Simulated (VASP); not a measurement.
As (a7): the bulk modulus from VASP (plane waves, PAW) at several levels of theory. Static lattice, third-order Birch-Murnaghan fit over five volumes.

```csv
level,bulk modulus (GPa),error against measurement
LDA,58.3,+42.8 %
PBEsol,52.7,+29.0 %
```

Measured: 40.8 GPa at 0 K (as given by K. Lejaeghere et al., Critical reviews in solid state and materials sciences/CRC critical reviews in solid state and materials sciences (2013), arXiv:1204.2733; extrapolated to 0 K and zero-point effects removed (source: thermally corrected experimental values)).

The cell of the LDA run:

As is modelled in the trigonal space group R-3m, hexagonal axes (No. 166), Pearson symbol hR2. Cell: a = b = 3.765 Å, c = 9.979 Å, α = β = 90.00°, γ = 120.00°. As on 6c sees 3 As at 2.523 Å and 3 As at 2.986 Å (octahedral). (Neighbours: up to the widest gap in distance over summed covalent radii, below 1.35, at either atom.)
(The calculation used a cell of 2 atoms; values per cell refer to that cell.)

Only levels that ran to the end are used. Left out are those held back, those with too coarse a band path, GW runs whose mesh misses a band edge, hybrids' fits of cells that aren't cubic and levels without matching references; a question may draw on a part of the rest.

The compound is As in the a7 structure.
